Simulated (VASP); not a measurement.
# Lattice of TiOs across functionals and dispersion corrections, part 3 of 3

How close do the usual functionals, with and without dispersion, come to the cell of TiOs? The start is a cell from a database of measured crystal structures.

VASP 6.6.1, plane waves and PAW; the level of theory is named at each step.

Still holding for the runs below: The k-mesh is coarse for a metal.

So far. Step 3 (Relaxation with LDA): It ends at 14.12 Å³/atom, -3.3 % from the start, with -0.08 GPa left. The conventional cell has a = 3.046 Å. Step 4 (Relaxation with PBE): It ends at 14.80 Å³/atom, +1.3 % from the start, with -0.04 GPa left. The conventional cell has a = 3.094 Å.

## 5. Relaxation with r2SCAN (continued)

Level of this step: r2SCAN; plane waves and PAW (Ti_sv, Os) (VASP).

Relaxation path:

```
step  energy less that of the first step (eV)  largest force (eV/Å)  pressure (GPa)  volume (Å³)
   1                                   0.0000                0.0000            1.14        29.22
   2                                   0.0024                0.0000           -2.82        29.66
   3                                  -0.0004                0.0000            0.02        29.34
```

```
conventional cell, symmetrised  before  after  change
                         a (Å)   3.080  3.084  +0.1 %
                         b (Å)   3.080  3.084  +0.1 %
                         c (Å)   3.080  3.084  +0.1 %
              volume (Å³/atom)   14.61  14.67  +0.4 %
```

The relaxed structure:

```
Ti Os
1.0
     3.08422    0.00000    0.00000
     0.00000    3.08422    0.00000
     0.00000    0.00000    3.08422
Ti Os
1 1
Direct
  0.50000 0.50000 0.50000
  0.00000 0.00000 0.00000
```

It ends at 14.67 Å³/atom, +0.4 % from the start, with 0.02 GPa left. The conventional cell has a = 3.084 Å.

## 6. Relaxation with PBEsol + D3(BJ)

This step: PBEsol with D3(BJ); plane waves and PAW (Ti_sv, Os) (VASP 6.6.1).

A dispersion term adds the long-range attraction that semilocal functionals lack. D3 with Becke-Johnson damping keeps a finite attraction at short range.

The input, INCAR:

```
SYSTEM = TiOs
PREC = Accurate
ENCUT = 520
EDIFF = 1E-06
NELM = 100
ISMEAR = -1
SIGMA = 0.05
LREAL = .FALSE.
ALGO = Normal
GGA = PS
IVDW = 12
NBANDS = 16
LASPH = .TRUE.
LORBIT = 11
LWAVE = .FALSE.
LCHARG = .FALSE.
KPAR = 2
IBRION = 2
NSW = 60
ISIF = 3
EDIFFG = -0.01
```

The input, POSCAR:

```
TiOs
1.0
    3.0800000000      0.0000000000      0.0000000000
    0.0000000000      3.0800000000      0.0000000000
    0.0000000000      0.0000000000      3.0800000000
Ti Os
1 1
Direct
    0.5000000000      0.5000000000      0.5000000000
    0.0000000000      0.0000000000      0.0000000000
```

The input, KPOINTS:

```
Automatic mesh
0
Gamma
6 6 6
0 0 0
```

PAW data sets: Ti_sv and Os (PBE family, release 64).

Run with:

```bash
$ mpirun -np 2 vasp_std
```

Log:

```text
[banner, memory and clock lines left out]
running    2 mpi-ranks, on    1 nodes
[...]
[... a notice as in an earlier step ...]

 LDA part: xc-table for (Slater+PW92), standard interpolation
 POSCAR, INCAR and KPOINTS ok, starting setup
[...]
entering main loop
       N       E                     dE             d eps       ncg     rms          rms(c)
[... 13 cycles as in an earlier step ...]
   1 F= -.23337914E+02 E0= -.23335880E+02  d E =-.233379E+02
[... from here on, the cycles between the ionic steps are left out ...]
   2 F= -.23007137E+02 E0= -.23003377E+02  d E =0.330776E+00
   3 F= -.23389212E+02 E0= -.23387259E+02  d E =-.512986E-01
   4 F= -.23389339E+02 E0= -.23387383E+02  d E =-.514255E-01
   5 F= -.23389337E+02 E0= -.23387379E+02  d E =-.514232E-01
   6 F= -.23389325E+02 E0= -.23387369E+02  d E =0.123296E-04
   7 F= -.23389342E+02 E0= -.23387386E+02  d E =-.541756E-05
[...]
reached required accuracy - stopping structural energy minimisation
```

Elapsed: 70 s, on 2 MPI ranks of AMD EPYC 7R43, shared host; peak memory 0.26 GiB; 2 min of CPU time.

From OUTCAR (step 6):

```text
 Edisp (eV)   -1.39787

 Edisp (eV)   -1.39912

  Total      -0.00229    -0.00229    -0.00229    -0.00000     0.00000    -0.00000
  in kB      -0.13157    -0.13157    -0.13157    -0.00000     0.00000    -0.00000
  external pressure =       -0.13 kB  Pullay stress =        0.00 kB

 POSITION                                       TOTAL-FORCE (eV/Angst)
 -----------------------------------------------------------------------------------
      1.51657      1.51657      1.51657         0.000000      0.000000      0.000000
      0.00000      3.03314      0.00000        -0.000000     -0.000000      0.000000
 -----------------------------------------------------------------------------------
    total drift:                                0.000000      0.000000     -0.000000

  FREE ENERGIE OF THE ION-ELECTRON SYSTEM (eV)
  ---------------------------------------------------
  free  energy   TOTEN  =       -23.3893422543 eV

  energy  without entropy=      -23.3854291320  energy(sigma->0) =      -23.38738569

[... 2 parts as in an earlier step ...]

[... 2 further parts left out ...]
[key lines of the parts left out:]
E-fermi :   9.9830
```

Dispersion corrections of this kind ignore metallic screening and tend to overbind metals.

It ends at 13.95 Å³/atom, -4.5 % from the start, with -0.01 GPa left. The conventional cell has a = 3.033 Å. Against plain PBEsol, the dispersion term moves a by -0.9 %.

## 7. The cells as a table

This step: relaxed cells at several levels; plane waves and PAW (VASP 6.6.1).

Derived from the runs above.

Lengths are those of the conventional cell; cost is the wall time of each run, as given at its step, times its ranks, without the set-up around it. Results by level, by row:

```
          level  volume (Å³/atom)  change from the start (%)  a (Å)  cost (core minutes)
         PBEsol             14.35                       -1.8  3.062                  1.1
            LDA             14.12                       -3.3  3.046                 1.23
            PBE              14.8                        1.3  3.094                    1
         r2SCAN             14.67                        0.4  3.084                 4.17
PBEsol + D3(BJ)             13.95                       -4.5  3.033                 2.33
```

## 8. Summary of results

| Property | Result |
| --- | --- |
| volume, PBEsol | 14.35 Å³/atom |
| volume, LDA | 14.12 Å³/atom |
| volume, PBE | 14.80 Å³/atom |
| volume, r2SCAN | 14.67 Å³/atom |
| volume, PBEsol + D3(BJ) | 13.95 Å³/atom |

**Reading.** For TiOs the levels give volumes between 13.95 Å³/atom (PBEsol + D3(BJ)) and 14.80 Å³/atom (PBE), a spread of 6.1 %, while the cost of the finished runs spans a factor of 4.2. Against the volume of the start, a cell from experiment, r2SCAN comes nearest (+0.4 %) and PBEsol + D3(BJ) lies farthest (-4.5 %); thermal expansion is in that cell alone. Within 2 % of it: PBEsol, PBE and r2SCAN. The costs hold the number of ionic steps as well as the price of the functional. Adding D3(BJ) to PBEsol changes the volume by -2.8 % (a by -0.9 %). Pairwise corrections of the D and TS kind ignore the screening in a metal, so they may overbind here. Within 0.02 Å all end in space group Pm-3m; the runs can't lower the symmetry of the start. The k-sampling is coarse for a metal, so the Fermi level, pressures and the shape of the cell carry errors. Spin-orbit coupling is left out. Each is a single relaxation on the plane waves of the start cell, so larger changes of volume carry a basis-set error that was not tested here. Zero-point and thermal expansion are not included.

[Lines on the potential files, build, host, timing and source positions are cut from VASP's logs without a mark.]

[Logs are printed without paths, hosts, clocks, repeated set-up lines and the standing remarks that a program may print on its own settings, such as how far it seeks lower states.]

[Hosts, paths, dates, database ids (printed as entryN), source tags and the programs' standing remarks are cut or masked in the printed files.]

[A measured line is paired with the nearest computed mode of its activity, which favours agreement.]

[In band tables of VASP the shares of atoms and orbitals are scaled to a sum of 1 inside the atoms' spheres.]
